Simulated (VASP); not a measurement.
# AgAu (R-3m) in VASP: single point with PBEsol+D3(BJ)

Aim: the single point of AgAu with PBEsol+D3(BJ).

Program: VASP 6.6.1. These are calculated values, not measurements. Logs are shortened: lines on timing, memory, paths and dates and some standing lists are left out, and cuts for length are marked.

## Step 1: The cell of the first run

It takes space group R-3m (No. 166, trigonal). The conventional cell has a = 2.915 Å, b = 2.915 Å, c = 14.192 Å, α = 90.00°, β = 90.00°, γ = 120.00°. Ag (site symmetry -3m) has 6 Au at 2.90 Å and 6 Ag at 2.92 Å within 3.8 Å. Au (site symmetry -3m) has 6 Ag at 2.90 Å and 6 Au at 2.92 Å within 3.8 Å.

## Step 2: Single point, PBEsol+D3(BJ)

Contents of INCAR:

```
ALGO     = Normal         # electronic algorithm
EDIFF    = 1E-6           # SCF threshold, eV
ENCUT    = 500            # plane-wave cutoff, eV
GGA      = PS             # functional
GGA_COMPAT= F            
ISIF     = 2              # what is computed and relaxed
ISMEAR   = 1              # smearing method
IVDW     = 12             # dispersion correction
LASPH    = T              # aspherical terms in the spheres
LCHARG   = F              # write CHGCAR
LREAL    = F              # projectors in reciprocal space
LWAVE    = F              # write WAVECAR
NBANDS   = 18             # bands
NELM     = 120            # most SCF steps
PREC     = Accurate       # precision mode
SIGMA    = 0.1            # smearing width, eV
```

Contents of KPOINTS:

```
k-points
0
Gamma
  9 9 9
```

Contents of POSCAR:

```
AgAu
1.0
    1.4575880000      0.8415388242      4.7306410000
   -1.4575880000      0.8415388242      4.7306410000
    0.0000000000     -1.6830776483      4.7306410000
Ag Au
1 1
Direct
    0.0000000000      0.0000000000      0.0000000000
    0.5000000000      0.5000000000      0.5000000000
```

Potentials or basis: VASP PAW PBE potentials, release 64 (Ag, Au).

Launch:

```sh
> cat potpaw_PBE.64/Ag/POTCAR potpaw_PBE.64/Au/POTCAR > POTCAR
> mpirun -np 1 vasp_std > vasp.out
```

OUTCAR:

```text
EDIFF = 1E-6
   ENCUT = 500
   GGA = PS
   ISIF = 2
   ISMEAR = 1
   IVDW = 12
   LASPH = T
   LREAL = F
   NELM = 120
   PREC = Accurate
 IVDW          = 12

 ion  position               nearest neighbor table
   1  0.000  0.000  0.000-   2 2.90   2 2.90   2 2.90   2 2.90   2 2.90   2 2.90
   2  0.500  0.500  0.500-   1 2.90   1 2.90   1 2.90   1 2.90   1 2.90   1 2.90

  LATTYP: Found a trigonal (rhomboedric) cell.
 ALAT       =     5.0211268298
 COS(alpha) =     0.8314622541

  Lattice vectors:

 A1 = (   1.4575880000,   0.8415388242,   4.7306410000)
 A2 = (  -1.4575880000,   0.8415388242,   4.7306410000)
 A3 = (   0.0000000000,  -1.6830776483,   4.7306410000)

Analysis of symmetry for initial positions (statically):
=====================================================================
 Subroutine PRICEL returns:
 Original cell was already a primitive cell.

 Routine SETGRP: Setting up the symmetry group for a
 trigonal (rhombohedral) supercell.

 Subroutine GETGRP returns: Found 12 space group operations
 (whereof 12 operations were pure point group operations)
 out of a pool of 12 trial point group operations.

The static configuration has the point symmetry D_3d.

Analysis of symmetry for dynamics (positions and initial velocities):
=====================================================================
 Subroutine PRICEL returns:
 Original cell was already a primitive cell.

 Routine SETGRP: Setting up the symmetry group for a
 trigonal (rhombohedral) supercell.

 Subroutine GETGRP returns: Found 12 space group operations
 (whereof 12 operations were pure point group operations)
 out of a pool of 12 trial point group operations.

The dynamic configuration has the point symmetry D_3d.

 Subroutine INISYM returns: Found 12 space group operations
 (whereof 12 operations are pure point group operations),
 and found     1 'primitive' translations

----------------------------------------------------------------------------------------

                                     Primitive cell

  volume of cell :      34.8161

  direct lattice vectors                    reciprocal lattice vectors
     1.457588000  0.841538824  4.730641000     0.343032462  0.198049884  0.070462615
    -1.457588000  0.841538824  4.730641000    -0.343032462  0.198049884  0.070462615
     0.000000000 -1.683077648  4.730641000     0.000000000 -0.396099768  0.070462615

  length of vectors
     5.021126830  5.021126830  5.021126830     0.402318290  0.402318290  0.402318290

  position of ions in fractional coordinates (direct lattice)
     0.000000000  0.000000000  0.000000000
     0.500000000  0.500000000  0.500000000

  ion indices of the primitive-cell ions
   primitive index   ion index
                 1           1
                 2           2

----------------------------------------------------------------------------------------

 KPOINTS: k-points

Automatic generation of k-mesh.
 Grid dimensions read from file:
 generate k-points for:    9    9    9

 Generating k-lattice:

  Cartesian coordinates                     Fractional coordinates (reciprocal lattice)
     0.038114718  0.022005543  0.007829179     0.111111111 -0.000000000  0.000000000
    -0.038114718  0.022005543  0.007829179    -0.000000000  0.111111111  0.000000000
     0.000000000 -0.044011085  0.007829179     0.000000000  0.000000000  0.111111111

  Length of vectors
     0.044702032  0.044702032  0.044702032

  Shift w.r.t. Gamma in fractional coordinates (k-lattice)
     0.000000000  0.000000000  0.000000000

 Subroutine IBZKPT returns following result:
 ===========================================

 Found     85 irreducible k-points:

 Following reciprocal coordinates:
            Coordinates               Weight
  0.000000  0.000000  0.000000      1.000000
  0.111111  0.000000  0.000000      6.000000
  0.222222  0.000000 -0.000000      6.000000
  0.333333 -0.000000 -0.000000      6.000000
  0.444444  0.000000 -0.000000      6.000000
  0.111111  0.111111 -0.000000      6.000000
[... 16 lines left out ...]
 -0.333333  0.333333  0.000000      6.000000
  0.444444  0.444444 -0.000000      6.000000
 [... further k-points ...]
   k-points           NKPTS =     85   k-points in BZ     NKDIM =     85   number of bands    NBANDS=     18
   number of dos      NEDOS =    301   number of ions     NIONS =      2
   total plane-waves  NPLWV =  64000
   dimension x,y,z NGX =    40 NGY =   40 NGZ =   40
   dimension x,y,z NGXF=    80 NGYF=   80 NGZF=   80
   ions per type =               1   1
   NGX,Y,Z   is equivalent  to a cutoff of  13.24, 13.24, 13.24 a.u.
   NGXF,Y,Z  is equivalent  to a cutoff of  26.49, 26.49, 26.49 a.u.
 SYSTEM =  unknown system
   PREC   = accura    normal or accurate (medium, high low for compatibility)
   ISTART =      0    job   : 0-new  1-cont  2-samecut
   ICHARG =      2    charge: 1-file 2-atom 10-const
   ISPIN  =      1    spin polarized calculation?
   LNONCOLLINEAR =      F non collinear calculations
   LSORBIT =      F    spin-orbit coupling
   LASPH  =      T    aspherical Exc in radial PAW
   ENCUT  =  500.0 eV  36.75 Ry    6.06 a.u.   9.15  9.15  9.15*2*pi/ulx,y,z
   NELM   =    120;   NELMIN=  2; NELMDL= -5     # of ELM steps
   EDIFF  = 0.1E-05   stopping-criterion for ELM
   LREAL  =      F    real-space projection
   EDIFFG = 0.1E-04   stopping-criterion for IOM
   NSW    =      0    number of steps for IOM
   IBRION =     -1    ionic relax: 0-MD 1-quasi-New 2-CG
   NFREE  =      0    steps in history (QN), initial steepest desc. (CG)
   ISIF   =      2    stress and relaxation
   ISYM   =      2    0-nonsym 1-usesym 2-fastsym
   POTIM  = 0.5000    time-step for ionic-motion
   TEBEG  =    0.0;   TEEND  =   0.0 temperature during run
   PSTRESS=    0.0 pullay stress
   NELECT =      22.0000    total number of electrons
   NUPDOWN=      -1.0000    fix difference up-down
   EMIN   =  10.00;   EMAX   =-10.00  energy-range for DOS
   EFERMI =   0.00;   METHOD = LEGACY
   ISMEAR =     1;   SIGMA  =   0.10  broadening in eV -4-tet -1-fermi 0-gaus
   EFERMI_NEDOS =   21; number of points for ismear=-14 and -15
   IALGO  =     38    algorithm
   IMIX   =      4    mixing-type and parameters
     AMIX     =   0.40;   BMIX     =  1.00
     AMIX_MAG =   1.60;   BMIX_MAG =  1.00
  volume/ion in A,a.u.               =      17.41       117.48
  Fermi-wavevector in a.u.,A,eV,Ry     =   1.404825  2.654735 26.851563  1.973534
  Thomas-Fermi vector in A             =   2.527348
   LORBIT       =      0    0 simple, 1 ext, 2 COOP (PROOUT), +10 PAW based schemes
   GGA     = PS    functional components
   LHFCALC =     F    Hartree Fock is set to
   AEXX    =    0.0000 exact exchange contribution
   IVDW    =    12    specifies the selected vdW correction
   LEPSILON=     F    determine dielectric tensor
   LRPA    =     F    only Hartree local field effects (RPA)
 non-spin polarized calculation
 Methfessel and Paxton  Order N= 1 SIGMA  =   0.10
  energy-cutoff  :      500.00
  volume of cell :       34.82
 maximum number of plane-waves:       905
 NGX is ok and might be reduce to    40
   NGX = 19   NGY = 19   NGZ = 19

 number of electron      22.0000001 magnetization

 Free energy of the ion-electron system (eV)
  ---------------------------------------------------
  ext. energy  EPLUGINS =         0.00000000
  ---------------------------------------------------
  free energy    TOTEN  =        -7.33004125 eV

  energy without entropy =       -7.32929753  energy(sigma->0) =       -7.32979334

 E-fermi :   8.5174     XC(G=0): -12.5240

 val. band max:        8.2354739435   @ k =   0.3333   0.2222   0.1111
 cond. band min:       8.5264293486   @ k =   0.4444   0.3333   0.1111
 fundamental gap:      0.2909554052
 Fermi energy:         8.5173664885

 k-point     1 :       0.0000    0.0000    0.0000
  band No.  band energies     occupation
      1      -0.4056      2.00000
      2       1.8841      2.00000
      3       3.7123      2.00000
      4       3.7123      2.00000
      5       3.8349      2.00000
      6       3.8349      2.00000
[... 10 lines left out ...]
     17      25.6064      0.00000
     18      27.2701      0.00000

 k-point     2 :       0.1111    0.0000    0.0000
  band No.  band energies     occupation
      1      -0.0345      2.00000
      2       2.1282      2.00000
      3       3.5947      2.00000
      4       3.6847      2.00000
      5       3.8596      2.00000
      6       3.9598      2.00000
[... 10 lines left out ...]
     17      25.0130      0.00000
     18      25.5238      0.00000

 k-point     3 :       0.2222    0.0000   -0.0000
  band No.  band energies     occupation
      1       0.9624      2.00000
      2       2.6549      2.00000
      3       3.3760      2.00000
      4       3.3801      2.00000
      5       4.1203      2.00000
      6       4.1671      2.00000
[... 10 lines left out ...]
     17      24.3617      0.00000
     18      24.7835      0.00000

 k-point     4 :       0.3333   -0.0000   -0.0000
  band No.  band energies     occupation
      1       2.0057      2.00000
      2       2.7168      2.00000
      3       3.2097      2.00000
      4       3.3464      2.00000
      5       3.9203      2.00000
      6       4.0695      2.00000
[... 375 lines left out ...]
      4       3.3846      2.00000
      5       4.2001      2.00000
      6       4.4359      2.00000
[... 10 lines left out ...]
     17      21.0435      0.00000
     18      22.1086      0.00000

 k-point    23 :      -0.3333    0.3333    0.0000
  band No.  band energies     occupation
      1       2.6392      2.00000
      2       3.0062      2.00000
      3       3.0229      2.00000
      4       3.3036      2.00000
      5       3.7663      2.00000
      6       4.0599      2.00000
[... 10 lines left out ...]
     17      19.5329      0.00000
     18      22.5470      0.00000

 k-point    24 :       0.4444    0.4444   -0.0000
  band No.  band energies     occupation
      1       1.6790      2.00000
      2       2.0000      2.00000
      3       2.1610      2.00000
      4       3.7704      2.00000
      5       3.8274      2.00000
      6       5.4639      2.00000
[... 10 lines left out ...]
     17      23.0993      0.00000
     18      25.4348      0.00000

 [... further k-points ...]

------------------------ aborting loop because EDIFF is reached ----------------------------------------

 Edisp (eV)   -1.14895

 E8    (eV) :    -0.7696

  FORCE on cell =-STRESS in cart. coord.  units (eV):
  Direction    XX          YY          ZZ          XY          YZ          ZX
  --------------------------------------------------------------------------------------
  -------------------------------------------------------------------------------------
  Total      -2.40306    -2.40306    -1.90638     0.00000    -0.00000     0.00000
  in kB    -110.58474  -110.58474   -87.72812     0.00000    -0.00000     0.00000
  external pressure =     -102.97 kB  Pullay stress =        0.00 kB

 VOLUME and BASIS-vectors are now :
 -----------------------------------------------------------------------------
  energy-cutoff  :      500.00
  volume of cell :       34.82
      direct lattice vectors                 reciprocal lattice vectors
     1.457588000  0.841538824  4.730641000     0.343032462  0.198049884  0.070462615
    -1.457588000  0.841538824  4.730641000    -0.343032462  0.198049884  0.070462615
     0.000000000 -1.683077648  4.730641000     0.000000000 -0.396099768  0.070462615

 POSITION                                       TOTAL-FORCE (eV/Angst)
 -----------------------------------------------------------------------------------
      0.00000      0.00000      0.00000         0.000000      0.000000     -0.000000
      0.00000      0.00000      7.09596         0.000000      0.000000      0.000000
 -----------------------------------------------------------------------------------
    total drift:                               -0.000000     -0.000000     -0.000000

  FREE ENERGIE OF THE ION-ELECTRON SYSTEM (eV)
  ---------------------------------------------------
  free  energy   TOTEN  =        -8.4789871742 eV

  energy  without entropy=       -8.4782434491  energy(sigma->0) =       -8.47873927
```

Wall time 60 s (1 thread of AMD EPYC 9R45 (Zen 5), shared host); peak memory 0.25 GiB.

What came out:

- Free energy: -8.4790 eV
- Pressure: -10.3 GPa
- Band gap on the k mesh: zero (bands 11 and 12 overlap by 5.25 eV)
- Dispersion energy per atom: -0.574 eV

Stress tensor (GPa, compression positive):
```
-11.06   0.00   0.00
  0.00 -11.06   0.00
  0.00   0.00  -8.77
```

Levels at points of the mesh, in eV from the Fermi level:
| k point | band 9 | band 10 | band 11 | band 12 | band 13 | band 14 |
| --- | --- | --- | --- | --- | --- | --- |
| (0.00, 0.00, 0.00) | -3.51 | -2.42 | -2.42 | -0.70 | 3.27 | 14.32 |

Caveat: the cell stands under tension; the PAW data sets were made with another functional, which shifts forces and pressure a little; spin-orbit coupling is left out, which moves the levels of the heavy elements.

The gap in the log of VASP goes by the Fermi energy; the results here count the filled bands.